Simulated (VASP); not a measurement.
# TaGa3 (I4/mmm) in VASP: single point with r2SCAN

Aim: the single point of TaGa3 with r2SCAN.

Program: VASP 6.6.1. These are calculated values, not measurements. Logs are shortened: lines on timing, memory, paths and dates and some standing lists are left out, and cuts for length are marked.

**1. Starting point**

The structure is tetragonal, space group I4/mmm (No. 139). Conventional cell: a = 3.789 Å, b = 3.789 Å, c = 8.672 Å, α = 90.00°, β = 90.00°, γ = 90.00°. Ta (site symmetry 4/mmm) has 12 Ga at 2.68 to 2.88 Å as nearest neighbours. Around Ga (site symmetry 4/mmm) lie 4 Ta at 2.68 Å and 8 Ga at 2.88 Å. Ga (site symmetry -4m2) has 8 Ga at 2.68 to 2.88 Å and 4 Ta at 2.88 Å as nearest neighbours.

**2. Single point, r2SCAN**

POSCAR reads:

```
TaGa3
1.0
   -1.8945045533      1.8945045533      4.3361753194
    1.8945045533     -1.8945045533      4.3361753194
    1.8945045533      1.8945045533     -4.3361753194
Ta Ga
1 3
Direct
    0.0000000000      0.0000000000      0.0000000000
    0.5000000000      0.5000000000      0.0000000000
    0.2500000000      0.7500000000      0.5000000000
    0.7500000000      0.2500000000      0.5000000000
```

INCAR.step1 reads:

```
SYSTEM = TaGa3
PREC = Accurate
ENCUT = 520
ISMEAR = 1
SIGMA = 0.1546
LREAL = .False.
LASPH = .True.
NELM = 100
NBANDS = 33
GGA = PE
ALGO = Normal
EDIFF = 1E-4
LWAVE = .True.
LCHARG = .False.
```

INCAR.step2 reads:

```
SYSTEM = TaGa3
PREC = Accurate
ENCUT = 520
EDIFF = 1E-7
ISMEAR = 1
SIGMA = 0.1546
LREAL = .False.
LASPH = .True.
NELM = 100
ALGO = Normal
ISIF = 2
LWAVE = .False.
LCHARG = .True.
METAGGA = R2SCAN
LMIXTAU = .True.
LELF = .True.
LVHAR = .True.
NBANDS = 33
ISTART = 1
```

KPOINTS reads:

```
regular mesh
0
Gamma
  8 8 8
  0 0 0
```

Potentials or basis: VASP PAW PBE potentials, release 64 (Ta_pv, Ga_d).

On the command line:

```
$ cat potpaw_PBE.64/Ta_pv/POTCAR potpaw_PBE.64/Ga_d/POTCAR > POTCAR
$ cp INCAR.step1 INCAR
$ mpirun -np 1 vasp_std > vasp.out
$ cp INCAR.step2 INCAR
$ mpirun -np 1 vasp_std > vasp.out
```

OUTCAR:

```text
SYSTEM = TaGa3
   PREC = Accurate
   ENCUT = 520
   EDIFF = 1E-7
   ISMEAR = 1
   LREAL = .False.
   LASPH = .True.
   NELM = 100
   ISIF = 2
   METAGGA = R2SCAN
   ISTART = 1

 ion  position               nearest neighbor table
   1  0.000  0.000  0.000-   2 2.68   2 2.68   2 2.68   2 2.68   4 2.88   3 2.88   4 2.88   3 2.88
                             4 2.88   4 2.88   3 2.88   3 2.88
   2  0.500  0.500  0.000-   1 2.68   1 2.68   1 2.68   1 2.68   4 2.88   3 2.88   4 2.88   4 2.88
                             3 2.88   3 2.88   4 2.88   3 2.88
   3  0.250  0.750  0.500-   4 2.68   4 2.68   4 2.68   4 2.68   2 2.88   1 2.88   2 2.88   2 2.88
                             1 2.88   1 2.88   2 2.88   1 2.88
   4  0.750  0.250  0.500-   3 2.68   3 2.68   3 2.68   3 2.68   2 2.88   1 2.88   2 2.88   1 2.88
                             2 2.88   2 2.88   1 2.88   1 2.88

  LATTYP: Found a body centered tetragonal cell.
 ALAT       =     3.7890091066
 C/A-ratio  =     2.2888175760

  Lattice vectors:

 A1 = (  -1.8945045533,   1.8945045533,   4.3361753194)
 A2 = (   1.8945045533,  -1.8945045533,   4.3361753194)
 A3 = (   1.8945045533,   1.8945045533,  -4.3361753194)

Analysis of symmetry for initial positions (statically):
=====================================================================
 Subroutine PRICEL returns:
 Original cell was already a primitive cell.

 Routine SETGRP: Setting up the symmetry group for a
 body centered tetragonal supercell.

 Subroutine GETGRP returns: Found 16 space group operations
 (whereof 16 operations were pure point group operations)
 out of a pool of 16 trial point group operations.

The static configuration has the point symmetry D_4h.

Analysis of symmetry for dynamics (positions and initial velocities):
=====================================================================
 Subroutine PRICEL returns:
 Original cell was already a primitive cell.

 Routine SETGRP: Setting up the symmetry group for a
 body centered tetragonal supercell.

 Subroutine GETGRP returns: Found 16 space group operations
 (whereof 16 operations were pure point group operations)
 out of a pool of 16 trial point group operations.

The dynamic configuration has the point symmetry D_4h.

 Subroutine INISYM returns: Found 16 space group operations
 (whereof 16 operations are pure point group operations),
 and found     1 'primitive' translations

----------------------------------------------------------------------------------------

                                     Primitive cell

  volume of cell :      62.2527

  direct lattice vectors                    reciprocal lattice vectors
    -1.894504553  1.894504553  4.336175319     0.000000000  0.263921245  0.115308991
     1.894504553 -1.894504553  4.336175319     0.263921245  0.000000000  0.115308991
     1.894504553  1.894504553 -4.336175319     0.263921245  0.263921245  0.000000000

  length of vectors
     5.097127760  5.097127760  5.097127760     0.288011435  0.288011435  0.373241004

  position of ions in fractional coordinates (direct lattice)
     0.000000000  0.000000000  0.000000000
     0.500000000  0.500000000  0.000000000
     0.250000000  0.750000000  0.500000000
     0.750000000  0.250000000  0.500000000

  ion indices of the primitive-cell ions
   primitive index   ion index
                 1           1
                 2           2
                 3           3
                 4           4

----------------------------------------------------------------------------------------

 KPOINTS: regular mesh

Automatic generation of k-mesh.
 Grid dimensions read from file:
 generate k-points for:    8    8    8

 Generating k-lattice:

  Cartesian coordinates                     Fractional coordinates (reciprocal lattice)
     0.000000000  0.032990156  0.014413624     0.125000000  0.000000000  0.000000000
     0.032990156  0.000000000  0.014413624     0.000000000  0.125000000  0.000000000
     0.032990156  0.032990156  0.000000000     0.000000000  0.000000000  0.125000000

  Length of vectors
     0.036001429  0.036001429  0.046655125

  Shift w.r.t. Gamma in fractional coordinates (k-lattice)
     0.000000000  0.000000000  0.000000000

 Subroutine IBZKPT returns following result:
 ===========================================

 Found     59 irreducible k-points:

 Following reciprocal coordinates:
            Coordinates               Weight
  0.000000  0.000000  0.000000      1.000000
  0.125000  0.000000 -0.000000      8.000000
  0.250000  0.000000 -0.000000      8.000000
  0.375000  0.000000 -0.000000      8.000000
  0.500000  0.000000 -0.000000      4.000000
  0.125000  0.125000 -0.000000      8.000000
[... 16 lines left out ...]
  0.250000  0.125000  0.125000     16.000000
  0.375000  0.125000  0.125000      8.000000
 [... further k-points ...]
   k-points           NKPTS =     59   k-points in BZ     NKDIM =     59   number of bands    NBANDS=     33
   number of dos      NEDOS =    301   number of ions     NIONS =      4
   total plane-waves  NPLWV =  64000
   dimension x,y,z NGX =    40 NGY =   40 NGZ =   40
   dimension x,y,z NGXF=    80 NGYF=   80 NGZF=   80
   ions per type =               1   3
   NGX,Y,Z   is equivalent  to a cutoff of  13.05, 13.05, 13.05 a.u.
   NGXF,Y,Z  is equivalent  to a cutoff of  26.09, 26.09, 26.09 a.u.
 SYSTEM =  TaGa3
   PREC   = accura    normal or accurate (medium, high low for compatibility)
   ISTART =      1    job   : 0-new  1-cont  2-samecut
   ICHARG =      0    charge: 1-file 2-atom 10-const
   ISPIN  =      1    spin polarized calculation?
   LNONCOLLINEAR =      F non collinear calculations
   LSORBIT =      F    spin-orbit coupling
   LASPH  =      T    aspherical Exc in radial PAW
   ENCUT  =  520.0 eV  38.22 Ry    6.18 a.u.   9.48  9.48  9.48*2*pi/ulx,y,z
   NELM   =    100;   NELMIN=  2; NELMDL=  0     # of ELM steps
   EDIFF  = 0.1E-06   stopping-criterion for ELM
   LREAL  =      F    real-space projection
   EDIFFG = 0.1E-05   stopping-criterion for IOM
   NSW    =      0    number of steps for IOM
   IBRION =     -1    ionic relax: 0-MD 1-quasi-New 2-CG
   NFREE  =      0    steps in history (QN), initial steepest desc. (CG)
   ISIF   =      2    stress and relaxation
   ISYM   =      2    0-nonsym 1-usesym 2-fastsym
   POTIM  = 0.5000    time-step for ionic-motion
   TEBEG  =    0.0;   TEEND  =   0.0 temperature during run
   PSTRESS=    0.0 pullay stress
   NELECT =      50.0000    total number of electrons
   NUPDOWN=      -1.0000    fix difference up-down
   EMIN   =  10.00;   EMAX   =-10.00  energy-range for DOS
   EFERMI =   0.00;   METHOD = LEGACY
   ISMEAR =     1;   SIGMA  =   0.15  broadening in eV -4-tet -1-fermi 0-gaus
   EFERMI_NEDOS =   21; number of points for ismear=-14 and -15
   IALGO  =     38    algorithm
   IMIX   =      4    mixing-type and parameters
     AMIX     =   0.40;   BMIX     =  1.00
     AMIX_MAG =   1.60;   BMIX_MAG =  1.00
  volume/ion in A,a.u.               =      15.56       105.03
  Fermi-wavevector in a.u.,A,eV,Ry     =   1.521758  2.875705 31.507636  2.315746
  Thomas-Fermi vector in A             =   2.630429
   LORBIT       =      0    0 simple, 1 ext, 2 COOP (PROOUT), +10 PAW based schemes
   METAGGA = R2SCAN    functional components
   LHFCALC =     F    Hartree Fock is set to
   AEXX    =    0.0000 exact exchange contribution
   IVDW    =     0    specifies the selected vdW correction
   LEPSILON=     F    determine dielectric tensor
   LRPA    =     F    only Hartree local field effects (RPA)
 non-spin polarized calculation
 Methfessel and Paxton  Order N= 1 SIGMA  =   0.15
  energy-cutoff  :      520.00
  volume of cell :       62.25
 maximum number of plane-waves:      1690
 NGX is ok and might be reduce to    40
   NGX = 19   NGY = 19   NGZ = 19

 number of electron      49.9999991 magnetization

 Free energy of the ion-electron system (eV)
  ---------------------------------------------------
  ext. energy  EPLUGINS =         0.00000000
  ---------------------------------------------------
  free energy    TOTEN  =       -83.71707989 eV

  energy without entropy =      -83.71801983  energy(sigma->0) =      -83.71739320

 E-fermi :   7.8279     XC(G=0): -13.6886

 val. band max:        7.8239816490   @ k =  -0.3750   0.3750   0.3750
 cond. band min:       7.9150466208   @ k =   0.5000   0.5000   0.5000
 fundamental gap:      0.0910649718
 Fermi energy:         7.8278948682

 k-point     1 :       0.0000    0.0000    0.0000
  band No.  band energies     occupation
      1     -28.4100      2.00000
      2     -28.4100      2.00000
      3     -28.2218      2.00000
      4      -8.5003      2.00000
      5      -8.4057      2.00000
      6      -8.3508      2.00000
[... 25 lines left out ...]
     32      12.3329      0.00000
     33      13.3780      0.00000

 k-point     2 :       0.1250    0.0000   -0.0000
  band No.  band energies     occupation
      1     -28.4192      2.00000
      2     -28.4096      2.00000
      3     -28.2213      2.00000
      4      -8.4751      2.00000
      5      -8.3950      2.00000
      6      -8.3322      2.00000
[... 25 lines left out ...]
     32      13.3163      0.00000
     33      14.5597      0.00000

 k-point     3 :       0.2500    0.0000   -0.0000
  band No.  band energies     occupation
      1     -28.4414      2.00000
      2     -28.4086      2.00000
      3     -28.2203      2.00000
      4      -8.4039      2.00000
      5      -8.3777      2.00000
      6      -8.3196      2.00000
[... 25 lines left out ...]
     32      13.5921      0.00000
     33      14.6195      0.00000

 k-point     4 :       0.3750    0.0000   -0.0000
  band No.  band energies     occupation
      1     -28.4634      2.00000
      2     -28.4076      2.00000
      3     -28.2192      2.00000
      4      -8.3648      2.00000
      5      -8.3431      2.00000
      6      -8.2940      2.00000
[... 673 lines left out ...]
     32      14.5550      0.00000
     33      15.8779      0.00000

 k-point    23 :       0.2500    0.1250    0.1250
  band No.  band energies     occupation
      1     -28.4589      2.00000
      2     -28.4356      2.00000
      3     -28.2162      2.00000
      4      -8.3737      2.00000
      5      -8.3494      2.00000
      6      -8.3268      2.00000
[... 25 lines left out ...]
     32      14.5993      0.00000
     33      16.0008      0.00000

 k-point    24 :       0.3750    0.1250    0.1250
  band No.  band energies     occupation
      1     -28.4673      2.00000
      2     -28.4348      2.00000
      3     -28.2156      2.00000
      4      -8.3557      2.00000
      5      -8.3476      2.00000
      6      -8.3033      2.00000
[... 25 lines left out ...]
     32      13.8583      0.00000
     33      15.8752      0.00000

 [... further k-points ...]
[... 5 lines left out ...]
  --------------------------------------------------------------------------------------
  -------------------------------------------------------------------------------------
  Total        0.1072286      0.1072286      0.1142475      0.0000000      0.0000000      0.0000000
  in kB        2.7597082      2.7597082      2.9403503      0.0000000      0.0000000      0.0000000
  external PRESSURE =       2.8199222 kB  Pullay stress =       0.0000000 kB

 VOLUME and BASIS-vectors are now :
 -----------------------------------------------------------------------------
  energy-cutoff  :      520.00
  volume of cell :       62.25
      direct lattice vectors                 reciprocal lattice vectors
    -1.894504553  1.894504553  4.336175319     0.000000000  0.263921245  0.115308991
     1.894504553 -1.894504553  4.336175319     0.263921245  0.000000000  0.115308991
     1.894504553  1.894504553 -4.336175319     0.263921245  0.263921245  0.000000000

 POSITION                                       TOTAL-FORCE (eV/Angst)
 -----------------------------------------------------------------------------------
      0.00000      0.00000      0.00000        -0.000000     -0.000000     -0.000000
      0.00000      0.00000      4.33618        -0.000000     -0.000000     -0.000000
      1.89450      0.00000      2.16809         0.000000     -0.000000      0.000000
      0.00000      1.89450      2.16809        -0.000000      0.000000     -0.000000
 -----------------------------------------------------------------------------------
    total drift:                               -0.000000     -0.000000      0.000000

  FREE ENERGIE OF THE ION-ELECTRON SYSTEM (eV)
  ---------------------------------------------------
  free  energy   TOTEN  =       -83.7170798897 eV

  energy  without entropy=      -83.7180198277  energy(sigma->0) =      -83.71739320
```

It took 8.2 min on 1 thread of Intel Xeon Platinum 8559C (Emerald Rapids), shared host; peak memory 0.32 GiB.

What came out:

- Free energy: -83.7171 eV
- Pressure: 0.3 GPa
- Band gap on the k mesh: none (metal or under the smearing width)

Caveat: the PAW data sets were made with another functional, which shifts forces and pressure a little.
